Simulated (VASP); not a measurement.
# HfRu (P4mm) in VASP: notebook, part 2 of 3

VASP 6.6.1.

### 4 Single point, PBEsol (all Ru atoms moved +0.062 Å, as atom 2 along Cartesian [1 0 0])

Contents of INCAR:

```
PREC = Accurate
ENCUT = 520
EDIFF = 1E-6
ISMEAR = 0
SIGMA = 0.15
LREAL = False
LASPH = True
NELM = 80
ALGO = Fast
ISIF = 2
LWAVE = False
LCHARG = True
GGA = PS
LELF = True
LVHAR = True
NBANDS = 19
```

Contents of KPOINTS:

```
Automatic mesh
0
Gamma
  14 14 14
```

Contents of POSCAR:

```
HfRu
1.0
    3.2250000000      0.0000000000      0.0000000000
    0.0000000000      3.2250000000      0.0000000000
    0.0000000000      0.0000000000      3.2250000000
Hf Ru
1 1
Direct
    0.0000000000      0.0000000000      0.0000000000
    0.5193798450      0.5000000000      0.5000000000
```

Potentials or basis: VASP PAW PBE potentials, release 64 (Hf_pv, Ru_pv).

The run is started by

```bash
$ cat potpaw_PBE.64/Hf_pv/POTCAR potpaw_PBE.64/Ru_pv/POTCAR > POTCAR
$ mpirun -np 1 vasp_std > vasp.out
```

OUTCAR:

```text
PREC = Accurate
   ENCUT = 520
   EDIFF = 1E-6
   ISMEAR = 0
   LREAL = False
   LASPH = True
   NELM = 80
   ISIF = 2
   GGA = PS

 ion  position               nearest neighbor table
   1  0.000  0.000  0.000-   2 2.76   2 2.76   2 2.76   2 2.76   2 2.83   2 2.83   2 2.83   2 2.83

   2  0.519  0.500  0.500-   1 2.76   1 2.76   1 2.76   1 2.76   1 2.83   1 2.83   1 2.83   1 2.83

  LATTYP: Found a simple cubic cell.
 ALAT       =     3.2250000000

  Lattice vectors:

 A1 = (   3.2250000000,   0.0000000000,   0.0000000000)
 A2 = (   0.0000000000,   3.2250000000,   0.0000000000)
 A3 = (   0.0000000000,   0.0000000000,   3.2250000000)

Analysis of symmetry for initial positions (statically):
=====================================================================
 Subroutine PRICEL returns:
 Original cell was already a primitive cell.

 Routine SETGRP: Setting up the symmetry group for a
 simple cubic supercell.

 Subroutine GETGRP returns: Found  8 space group operations
 (whereof  8 operations were pure point group operations)
 out of a pool of 48 trial point group operations.

The static configuration has the point symmetry C_4v.

[... 154 lines left out ...]
 Free energy of the ion-electron system (eV)
  ---------------------------------------------------
  ext. energy  EPLUGINS =         0.00000000
  ---------------------------------------------------
  free energy    TOTEN  =       -22.23279748 eV

  energy without entropy =      -22.22720340  energy(sigma->0) =      -22.23000044

 E-fermi :   8.5113     XC(G=0): -12.8916

 val. band max:        8.5051033191   @ k =   0.3571   0.0714   0.0000
 cond. band min:       8.5138479270   @ k =   0.1429   0.5000   0.5000
 fundamental gap:      0.0087446079
 Fermi energy:         8.5112550344

 k-point     1 :       0.0000    0.0000    0.0000
  band No.  band energies     occupation
      1     -34.0902      2.00000
      2     -34.0902      2.00000
      3     -34.0892      2.00000
      4     -21.9244      2.00000
      5     -21.9224      2.00000
      6     -21.9224      2.00000
[... 505 lines left out ...]
      6     -21.9152      2.00000
[... 11 lines left out ...]
     18      14.6560      0.00000
     19      21.1887      0.00000

 [... further k-points ...]
[... 5 lines left out ...]
  --------------------------------------------------------------------------------------
  -------------------------------------------------------------------------------------
  Total       -0.8442968     -0.8198175     -0.8198175      0.0000000      0.0000000      0.0000000
  in kB      -40.3289169    -39.1596334    -39.1596334      0.0000000      0.0000000      0.0000000
  external PRESSURE =     -39.5493946 kB  Pullay stress =       0.0000000 kB

 VOLUME and BASIS-vectors are now :
 -----------------------------------------------------------------------------
  energy-cutoff  :      520.00
  volume of cell :       33.54
      direct lattice vectors                 reciprocal lattice vectors
     3.225000000  0.000000000  0.000000000     0.310077519  0.000000000  0.000000000
     0.000000000  3.225000000  0.000000000     0.000000000  0.310077519  0.000000000
     0.000000000  0.000000000  3.225000000     0.000000000  0.000000000  0.310077519

 POSITION                                       TOTAL-FORCE (eV/Angst)
 -----------------------------------------------------------------------------------
      0.00000      0.00000      0.00000         0.390165     -0.000000      0.000000
      1.67500      1.61250      1.61250        -0.390165      0.000000     -0.000000
 -----------------------------------------------------------------------------------
    total drift:                                0.000150     -0.000000     -0.000000

  FREE ENERGIE OF THE ION-ELECTRON SYSTEM (eV)
  ---------------------------------------------------
  free  energy   TOTEN  =       -22.2327974758 eV

  energy  without entropy=      -22.2272034034  energy(sigma->0) =      -22.23000044
```

OSZICAR:

```text
N       E                     dE             d eps       ncg     rms          rms(c)
DAV:   1     0.164309463050E+03    0.16431E+03   -0.14250E+04 10952   0.129E+03
DAV:   2    -0.190171974053E+02   -0.18333E+03   -0.17912E+03 12072   0.362E+02
DAV:   3    -0.232110101826E+02   -0.41938E+01   -0.41630E+01 12873   0.505E+01
DAV:   4    -0.232442334499E+02   -0.33223E-01   -0.33210E-01 13228   0.454E+00
DAV:   5    -0.232447613403E+02   -0.52789E-03   -0.52784E-03 12995   0.497E-01    0.650E+01
RMM:   6    -0.225321136335E+02    0.71265E+00   -0.15439E+00 11018   0.943E+00    0.319E+01
RMM:   7    -0.229644033820E+02   -0.43229E+00   -0.16678E+00 14076   0.756E+00    0.234E+01
RMM:   8    -0.222388158791E+02    0.72559E+00   -0.11035E+00 11118   0.773E+00    0.364E+00
RMM:   9    -0.222331524874E+02    0.56634E-02   -0.49012E-02 11845   0.155E+00    0.312E+00
RMM:  10    -0.222327241818E+02    0.42831E-03   -0.65635E-03 12963   0.491E-01    0.191E-01
RMM:  11    -0.222327846178E+02   -0.60436E-04   -0.93336E-04 14178   0.180E-01    0.155E-01
RMM:  12    -0.222328006490E+02   -0.16031E-04   -0.18728E-04 14087   0.840E-02    0.680E-02
RMM:  13    -0.222327963480E+02    0.43010E-05   -0.50167E-05 12995   0.521E-02    0.653E-02
RMM:  14    -0.222327973069E+02   -0.95887E-06   -0.16043E-05 14344   0.221E-02    0.543E-03
RMM:  15    -0.222327974758E+02   -0.16890E-06   -0.18754E-06  9911   0.826E-03
   1 F= -.22232797E+02 E0= -.22230000E+02  d E =-.559407E-02
```

stdout:

```text
POSCAR found type information on POSCAR HfRu
 POSCAR found :  2 types and       2 ions
 scaLAPACK will be used
 -----------------------------------------------------------------------------
|                                                                             |
|                                                                             |
|     You enforced a specific xc type in the INCAR file but a different       |
|     I HOPE YOU KNOW WHAT YOU ARE DOING!                                     |
|                                                                             |
 -----------------------------------------------------------------------------

 LDA part: xc-table for (Slater+PW92), standard interpolation
 POSCAR, INCAR and KPOINTS ok, starting setup
 FFT: planning ... GRIDC
 FFT: planning ... GRID_SOFT
 FFT: planning ... GRID
 WAVECAR not read
 entering main loop
```

Run time: 2.1 min. Hardware: 1 thread of Oxide Virtual Turin-like, shared host; peak memory 0.26 GiB.

What came out:

```yaml
Free_energy: -22.2328 eV
Pressure: -4.0 GPa
Largest_force: 0.390 eV/Å
Band_gap_on_the_k_mesh: zero (band 12 reaches 9.21 eV, above the bottom of band 13 at 7.58 eV)
```

Forces in eV/Å, atoms in the order of the input:
```
Hf   0.390  0.000  0.000
Ru  -0.390  0.000  0.000
```

Caveat: the cell differs from its parent crystal (all Ru atoms moved +0.062 Å, as atom 2 along Cartesian [1 0 0]); the PAW data sets were made with another functional, which shifts forces and pressure a little; spin-orbit coupling is left out, which moves the levels of the heavy elements.

### 5 Single point, PBEsol (all Ru atoms moved +0.037 Å, as atom 2 along Cartesian [1 0 0])

Contents of INCAR:

```
PREC     = Accurate       # precision mode
ENCUT    = 520            # plane-wave cutoff, eV
EDIFF    = 1E-6           # SCF threshold, eV
ISMEAR   = 0              # smearing method
SIGMA    = 0.15           # smearing width, eV
LREAL    = False          # projectors in reciprocal space
LASPH    = True           # aspherical terms in the spheres
NELM     = 60             # most SCF steps
ALGO     = Fast           # electronic algorithm
ISIF     = 2              # what is computed and relaxed
LWAVE    = False          # write WAVECAR
LCHARG   = False          # write CHGCAR
GGA      = PS             # functional
NBANDS   = 19             # bands
```

Contents of KPOINTS:

```
regular mesh
0
Gamma
  14 14 14
```

POSCAR: that of step 4 with these lines changed.

```diff
@@ -9,2 +9,2 @@
     0.0000000000      0.0000000000      0.0000000000
-    0.5193798450      0.5000000000      0.5000000000
+    0.5116279070      0.5000000000      0.5000000000
```

Potentials or basis: VASP PAW PBE potentials, release 64 (Hf_pv, Ru_pv).

The run is started by

```bash
$ cat potpaw_PBE.64/Hf_pv/POTCAR potpaw_PBE.64/Ru_pv/POTCAR > POTCAR
$ mpirun -np 1 vasp_std > vasp.out
```

OUTCAR:

```text
PREC = Accurate
   ENCUT = 520
   EDIFF = 1E-6
   ISMEAR = 0
   LREAL = False
   LASPH = True
   NELM = 60
   ISIF = 2
   GGA = PS

 ion  position               nearest neighbor table
   1  0.000  0.000  0.000-   2 2.77   2 2.77   2 2.77   2 2.77   2 2.81   2 2.81   2 2.81   2 2.81

   2  0.512  0.500  0.500-   1 2.77   1 2.77   1 2.77   1 2.77   1 2.81   1 2.81   1 2.81   1 2.81

  LATTYP: Found a simple cubic cell.
 ALAT       =     3.2250000000

  Lattice vectors:

 A1 = (   3.2250000000,   0.0000000000,   0.0000000000)
 A2 = (   0.0000000000,   3.2250000000,   0.0000000000)
 A3 = (   0.0000000000,   0.0000000000,   3.2250000000)

Analysis of symmetry for initial positions (statically):
=====================================================================
 Subroutine PRICEL returns:
 Original cell was already a primitive cell.

 Routine SETGRP: Setting up the symmetry group for a
 simple cubic supercell.

 Subroutine GETGRP returns: Found  8 space group operations
 (whereof  8 operations were pure point group operations)
 out of a pool of 48 trial point group operations.

The static configuration has the point symmetry C_4v.

Analysis of symmetry for dynamics (positions and initial velocities):
=====================================================================
 Subroutine PRICEL returns:
 Original cell was already a primitive cell.

 Routine SETGRP: Setting up the symmetry group for a
 simple cubic supercell.

 Subroutine GETGRP returns: Found  8 space group operations
 (whereof  8 operations were pure point group operations)
 out of a pool of 48 trial point group operations.

The dynamic configuration has the point symmetry C_4v.

 Subroutine INISYM returns: Found  8 space group operations
 (whereof  8 operations are pure point group operations),
 and found     1 'primitive' translations

----------------------------------------------------------------------------------------

                                     Primitive cell

  volume of cell :      33.5420

  direct lattice vectors                    reciprocal lattice vectors
     3.225000000  0.000000000  0.000000000     0.310077519  0.000000000  0.000000000
     0.000000000  3.225000000  0.000000000     0.000000000  0.310077519  0.000000000
     0.000000000  0.000000000  3.225000000     0.000000000  0.000000000  0.310077519

  length of vectors
     3.225000000  3.225000000  3.225000000     0.310077519  0.310077519  0.310077519

  position of ions in fractional coordinates (direct lattice)
     0.000000000  0.000000000  0.000000000
     0.511627907  0.500000000  0.500000000

  ion indices of the primitive-cell ions
   primitive index   ion index
                 1           1
                 2           2

----------------------------------------------------------------------------------------

 KPOINTS: regular mesh

Automatic generation of k-mesh.
 Grid dimensions read from file:
 generate k-points for:   14   14   14

 Generating k-lattice:

  Cartesian coordinates                     Fractional coordinates (reciprocal lattice)
     0.022148394  0.000000000  0.000000000     0.071428571  0.000000000  0.000000000
     0.000000000  0.022148394  0.000000000     0.000000000  0.071428571  0.000000000
     0.000000000  0.000000000  0.022148394     0.000000000  0.000000000  0.071428571

  Length of vectors
     0.022148394  0.022148394  0.022148394

  Shift w.r.t. Gamma in fractional coordinates (k-lattice)
     0.000000000  0.000000000  0.000000000

 Subroutine IBZKPT returns following result:
 ===========================================

 Found    288 irreducible k-points:

 Following reciprocal coordinates:
            Coordinates               Weight
  0.000000  0.000000  0.000000      1.000000
  0.071429  0.000000  0.000000      2.000000
  0.000000  0.071429  0.000000      4.000000
  0.142857  0.000000  0.000000      2.000000
  0.000000  0.142857  0.000000      4.000000
  0.214286  0.000000  0.000000      2.000000
[... 16 lines left out ...]
  0.071429  0.000000  0.214286      8.000000
  0.285714  0.071429  0.000000      8.000000
 [... further k-points ...]
   k-points           NKPTS =    288   k-points in BZ     NKDIM =    288   number of bands    NBANDS=     19
   number of dos      NEDOS =    301   number of ions     NIONS =      2
   total plane-waves  NPLWV =  13824
   dimension x,y,z NGX =    24 NGY =   24 NGZ =   24
   dimension x,y,z NGXF=    48 NGYF=   48 NGZF=   48
   ions per type =               1   1
   NGX,Y,Z   is equivalent  to a cutoff of  12.37, 12.37, 12.37 a.u.
   NGXF,Y,Z  is equivalent  to a cutoff of  24.74, 24.74, 24.74 a.u.
 SYSTEM =  unknown system
   PREC   = accura    normal or accurate (medium, high low for compatibility)
   ISTART =      0    job   : 0-new  1-cont  2-samecut
   ICHARG =      2    charge: 1-file 2-atom 10-const
   ISPIN  =      1    spin polarized calculation?
   LNONCOLLINEAR =      F non collinear calculations
   LSORBIT =      F    spin-orbit coupling
   LASPH  =      T    aspherical Exc in radial PAW
   ENCUT  =  520.0 eV  38.22 Ry    6.18 a.u.   6.00  6.00  6.00*2*pi/ulx,y,z
   NELM   =     60;   NELMIN=  2; NELMDL= -5     # of ELM steps
   EDIFF  = 0.1E-05   stopping-criterion for ELM
   LREAL  =      F    real-space projection
   EDIFFG = 0.1E-04   stopping-criterion for IOM
   NSW    =      0    number of steps for IOM
   IBRION =     -1    ionic relax: 0-MD 1-quasi-New 2-CG
   NFREE  =      0    steps in history (QN), initial steepest desc. (CG)
   ISIF   =      2    stress and relaxation
   ISYM   =      2    0-nonsym 1-usesym 2-fastsym
   POTIM  = 0.5000    time-step for ionic-motion
   TEBEG  =    0.0;   TEEND  =   0.0 temperature during run
   PSTRESS=    0.0 pullay stress
   NELECT =      24.0000    total number of electrons
   NUPDOWN=      -1.0000    fix difference up-down
   EMIN   =  10.00;   EMAX   =-10.00  energy-range for DOS
   EFERMI =   0.00;   METHOD = LEGACY
   ISMEAR =     0;   SIGMA  =   0.15  broadening in eV -4-tet -1-fermi 0-gaus
   EFERMI_NEDOS =   21; number of points for ismear=-14 and -15
   IALGO  =     68    algorithm
   IMIX   =      4    mixing-type and parameters
     AMIX     =   0.40;   BMIX     =  1.00
     AMIX_MAG =   1.60;   BMIX_MAG =  1.00
  volume/ion in A,a.u.               =      16.77       113.18
  Fermi-wavevector in a.u.,A,eV,Ry     =   1.464251  2.767033 29.171312  2.144031
  Thomas-Fermi vector in A             =   2.580249
   LORBIT       =      0    0 simple, 1 ext, 2 COOP (PROOUT), +10 PAW based schemes
   GGA     = PS    functional components
   LHFCALC =     F    Hartree Fock is set to
   AEXX    =    0.0000 exact exchange contribution
   IVDW    =     0    specifies the selected vdW correction
   LEPSILON=     F    determine dielectric tensor
   LRPA    =     F    only Hartree local field effects (RPA)
 non-spin polarized calculation
 RMM-DIIS sequential band-by-band and
 Gauss-broadening in eV      SIGMA  =   0.15
  energy-cutoff  :      520.00
  volume of cell :       33.54
 maximum number of plane-waves:       922
 NGX is ok and might be reduce to    24
   NGX = 11   NGY = 11   NGZ = 11

 number of electron      24.0000001 magnetization

 Free energy of the ion-electron system (eV)
  ---------------------------------------------------
  ext. energy  EPLUGINS =         0.00000000
  ---------------------------------------------------
  free energy    TOTEN  =       -22.24059611 eV

  energy without entropy =      -22.23495592  energy(sigma->0) =      -22.23777602

 E-fermi :   8.5094     XC(G=0): -12.8924

 val. band max:        8.5056401632   @ k =   0.5000   0.5000   0.0714
 cond. band min:       8.5156705196   @ k =   0.1429   0.5000   0.5000
 fundamental gap:      0.0100303564
 Fermi energy:         8.5094246468

 k-point     1 :       0.0000    0.0000    0.0000
  band No.  band energies     occupation
      1     -34.0898      2.00000
      2     -34.0898      2.00000
      3     -34.0895      2.00000
      4     -21.9238      2.00000
      5     -21.9231      2.00000
      6     -21.9231      2.00000
[... 11 lines left out ...]
     18      16.9594      0.00000
     19      16.9597      0.00000

 k-point     2 :       0.0714    0.0000    0.0000
  band No.  band energies     occupation
      1     -34.0936      2.00000
      2     -34.0892      2.00000
      3     -34.0892      2.00000
      4     -21.9450      2.00000
      5     -21.9226      2.00000
      6     -21.9226      2.00000
[... 476 lines left out ...]
 k-point    24 :       0.2857    0.0714    0.0000
  band No.  band energies     occupation
      1     -34.1400      2.00000
      2     -34.0868      2.00000
      3     -34.0817      2.00000
      4     -22.1767      2.00000
      5     -21.9355      2.00000
      6     -21.9159      2.00000
[... 11 lines left out ...]
     18      14.6340      0.00000
     19      21.2093      0.00000

 [... further k-points ...]
[... 5 lines left out ...]
  --------------------------------------------------------------------------------------
  -------------------------------------------------------------------------------------
  Total       -0.8695594     -0.8606098     -0.8606098      0.0000000      0.0000000      0.0000000
  in kB      -41.5356167    -41.1081296    -41.1081296      0.0000000      0.0000000      0.0000000
  external PRESSURE =     -41.2506253 kB  Pullay stress =       0.0000000 kB

 VOLUME and BASIS-vectors are now :
 -----------------------------------------------------------------------------
  energy-cutoff  :      520.00
  volume of cell :       33.54
      direct lattice vectors                 reciprocal lattice vectors
     3.225000000  0.000000000  0.000000000     0.310077519  0.000000000  0.000000000
     0.000000000  3.225000000  0.000000000     0.000000000  0.310077519  0.000000000
     0.000000000  0.000000000  3.225000000     0.000000000  0.000000000  0.310077519

 POSITION                                       TOTAL-FORCE (eV/Angst)
 -----------------------------------------------------------------------------------
      0.00000      0.00000      0.00000         0.234219      0.000000     -0.000000
      1.65000      1.61250      1.61250        -0.234219      0.000000      0.000000
 -----------------------------------------------------------------------------------
    total drift:                                0.000119     -0.000000     -0.000000

  FREE ENERGIE OF THE ION-ELECTRON SYSTEM (eV)
  ---------------------------------------------------
  free  energy   TOTEN  =       -22.2405961097 eV

  energy  without entropy=      -22.2349559228  energy(sigma->0) =      -22.23777602
```

It took 2.2 min on 1 thread of Oxide Virtual Turin-like, shared host; peak memory 0.26 GiB.

Results:

```yaml
Free_energy: -22.2406 eV
Pressure: -4.1 GPa
Largest_force: 0.234 eV/Å
Band_gap_on_the_k_mesh: zero (band 12 reaches 9.22 eV, above the bottom of band 13 at 7.57 eV)
```

Forces on the atoms (eV/Å):
```
Hf   0.234  0.000  0.000
Ru  -0.234  0.000  0.000
```

Caveat: the cell differs from its parent crystal (all Ru atoms moved +0.037 Å, as atom 2 along Cartesian [1 0 0]); the PAW data sets were made with another functional, which shifts forces and pressure a little; spin-orbit coupling is left out, which moves the levels of the heavy elements.

(Part 2 of 3 ends here.)
